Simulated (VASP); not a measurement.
# TeAs (Fm-3m) in VASP: notebook, part 3 of 3

VASP 6.6.1. Earlier steps stand in the parts before.

## 6. Relaxation of cell and atoms, PBEsol+D3(BJ)

This run uses another cell than the first one, of 26.14 Å³/atom.

Contents of INCAR:

```
PREC = Accurate
ENCUT = 600
EDIFF = 1E-6
ISMEAR = 0
SIGMA = 0.1
LREAL = False
LASPH = True
NELM = 60
ALGO = Normal
ISIF = 3
LWAVE = False
LCHARG = False
GGA = PS
IVDW = 12
IBRION = 2
NSW = 100
EDIFFG = -0.005
```

Contents of KPOINTS:

```
regular mesh
0
Gamma
  12 12 12
```

Contents of POSCAR:

```
TeAs
1.0
    0.0000000000      2.9676670000      2.9676670000
    2.9676670000      0.0000000000      2.9676670000
    2.9676670000      2.9676670000      0.0000000000
Te As
1 1
Direct
    0.5000000000      0.5000000000      0.5000000000
    0.0000000000      0.0000000000      0.0000000000
```

Potentials or basis: VASP PAW PBE potentials, release 64 (Te, As).

Started as:

```
cat potpaw_PBE.64/Te/POTCAR potpaw_PBE.64/As/POTCAR > POTCAR
mpirun -np 1 vasp_std > vasp.out
```

OUTCAR:

```text
PREC = Accurate
   ENCUT = 600
   EDIFF = 1E-6
   ISMEAR = 0
   LREAL = False
   LASPH = True
   NELM = 60
   ISIF = 3
   GGA = PS
   IVDW = 12
   IBRION = 2
   NSW = 100
   EDIFFG = -0.005
 IVDW          = 12

 ion  position               nearest neighbor table
   1  0.500  0.500  0.500-   2 2.97   2 2.97   2 2.97   2 2.97   2 2.97   2 2.97
   2  0.000  0.000  0.000-   1 2.97   1 2.97   1 2.97   1 2.97   1 2.97   1 2.97

  LATTYP: Found a face centered cubic cell.
 ALAT       =     5.9353340000

  Lattice vectors:

 A1 = (   0.0000000000,   2.9676670000,   2.9676670000)
 A2 = (   2.9676670000,   0.0000000000,   2.9676670000)
 A3 = (   2.9676670000,   2.9676670000,   0.0000000000)

Analysis of symmetry for initial positions (statically):
=====================================================================
[... 182 lines left out ...]

 k-point     1 :       0.0000    0.0000    0.0000
  band No.  band energies     occupation
      1      -7.9447      2.00000
      2      -0.7667      2.00000
      3       3.7074      2.00000
      4       3.7074      2.00000
      5       3.7074      2.00000
      6       8.5888      0.00000
      7       8.5888      0.00000
      8       8.5888      0.00000
      9      11.1913      0.00000
[... 355 lines left out ...]
--------------------------------------- Ionic step        3  -------------------------------------------

 number of electron      11.0000000 magnetization

 Free energy of the ion-electron system (eV)
  ---------------------------------------------------
  ext. energy  EPLUGINS =         0.00000000
  ---------------------------------------------------
  free energy    TOTEN  =        -8.48559220 eV

  energy without entropy =       -8.47978891  energy(sigma->0) =       -8.48269055

 E-fermi :   7.2709     XC(G=0): -10.2647

 val. band max:        7.2544269437   @ k =   0.5000   0.0833   0.0000
 cond. band min:       7.2873621790   @ k =   0.4167   0.1667   0.0833
 fundamental gap:      0.0329352353
 Fermi energy:         7.2709202768

 k-point     1 :       0.0000    0.0000    0.0000
  band No.  band energies     occupation
      1      -7.5986      2.00000
      2       0.6785      2.00000
      3       4.5174      2.00000
      4       4.5174      2.00000
      5       4.5174      2.00000
      6       9.8088      0.00000
      7       9.8088      0.00000
      8       9.8088      0.00000
      9      12.0251      0.00000
[... 309 lines left out ...]
  FREE ENERGIE OF THE ION-ELECTRON SYSTEM (eV)
  ---------------------------------------------------
  free  energy   TOTEN  =        -9.3709717442 eV

  energy  without entropy=       -9.3651684471  energy(sigma->0) =       -9.36807010

 reached required accuracy - stopping structural energy minimisation
```

OSZICAR:

```text
N       E                     dE             d eps       ncg     rms          rms(c)
DAV:   1     0.342662720694E+02    0.34266E+02   -0.47005E+03  1296   0.108E+03
DAV:   2    -0.700441254974E+01   -0.41271E+02   -0.39912E+02  2022   0.135E+02
DAV:   3    -0.848544496526E+01   -0.14810E+01   -0.14500E+01  1586   0.284E+01
[... 19 lines left out ...]
DAV:   2    -0.849910234520E+01    0.30001E-01   -0.36606E-02  1364   0.144E+00    0.635E-01
DAV:   3    -0.848639989643E+01    0.12702E-01   -0.20498E-02  1318   0.845E-01    0.567E-01
DAV:   4    -0.848564063514E+01    0.75926E-03   -0.14157E-03  1338   0.239E-01    0.644E-01
DAV:   5    -0.848559310776E+01    0.47527E-04   -0.75075E-05  1364   0.608E-02    0.182E-01
DAV:   6    -0.848559220229E+01    0.90547E-06   -0.91451E-06  1390   0.198E-02
   3 F= -.93709717E+01 E0= -.93680701E+01  d E =-.727061E-01
```

Run time: 30 s. Hardware: 1 thread of Intel Xeon 6975P-C (Granite Rapids), shared host; peak memory 0.25 GiB.

What came out:

```
Free energy                           : -9.3710 eV
Relaxed volume                        : 24.11 Å³/atom
Relaxed cell                          : a = 4.086 Å, b = 4.086 Å, c = 4.086 Å, α = 60.00°, β = 60.00°, γ = 60.00°
Space group after relaxing (to 0.1 Å) : Fm-3m (No. 225)
Energy gained by relaxing             : 36.4 meV/atom
Ionic steps                           : 3
Pressure after relaxing               : 0.0 GPa
Band gap on the k mesh                : zero (an odd number of electrons leaves a band half filled)
Dispersion energy per atom            : -0.443 eV
```

Step by step:
```tsv
step	energy change (eV)	largest force (eV/Å)	pressure (GPa)	volume (Å³)
1	0.0000	0.0000	-5.33	52.27
2	-0.0443	0.0000	4.21	45.96
3	-0.0727	0.0000	0.00	48.23
```

Final structure:
```xyz
2
Lattice="0.0000 2.8891 2.8891 2.8891 0.0000 2.8891 2.8891 2.8891 0.0000" Properties=species:S:1:pos:R:3 pbc="T T T"
Te    2.8891    2.8891    2.8891
As    0.0000    0.0000    0.0000
```

Levels at points of the mesh, in eV from the Fermi level:
```tsv
k point	band 2	band 3	band 4	band 5	band 6	band 7	band 8	band 9
(0.00, 0.00, 0.00)	-6.59	-2.75	-2.75	-2.75	2.54	2.54	2.54	4.75
(0.50, 0.00, 0.00)	-11.69	-1.83	-1.83	-1.38	-1.38	-1.23	-0.48	8.60
(0.50, 0.50, 0.00)	-9.51	-7.07	-4.82	-4.82	1.75	4.53	4.53	6.42
```

Caveat: the PAW data sets were made with another functional, which shifts forces and pressure a little; spin-orbit coupling is left out, which moves the levels of the heavy elements.

## 7. Summary

| task | cell | cutoff (eV) | gap on the mesh (eV) | pressure (GPa) |
| --- | --- | --- | --- | --- |
| single point | a = 4.083 Å, angles 60.0°, 2 atoms | 520 | none | 0.1 |
| single point | a = 4.124 Å, angles 60.0°, 2 atoms | 520 | none | -2.1 |
| single point | a = 4.164 Å, angles 60.0°, 2 atoms | 520 | none | -4.0 |
| single point | a = 4.215 Å, angles 60.0°, 2 atoms | 520 | none | -6.0 |
| relaxation of cell and atoms | relaxed from a = 4.197 Å, angles 60.0°, 2 atoms | 600 | none | 0.0 |

Alike in all rows: level PBEsol+D3(BJ); potentials or basis VASP PAW PBE potentials, release 64 (Te, As); no spin polarisation; k mesh 12 × 12 × 12; smearing gaussian 0.1 eV.

Caveats: the PAW data sets were made with another functional, which shifts forces and pressure a little; spin-orbit coupling is left out, which moves the levels of the heavy elements.

Absolute energies hang on the potentials; compare differences alone.
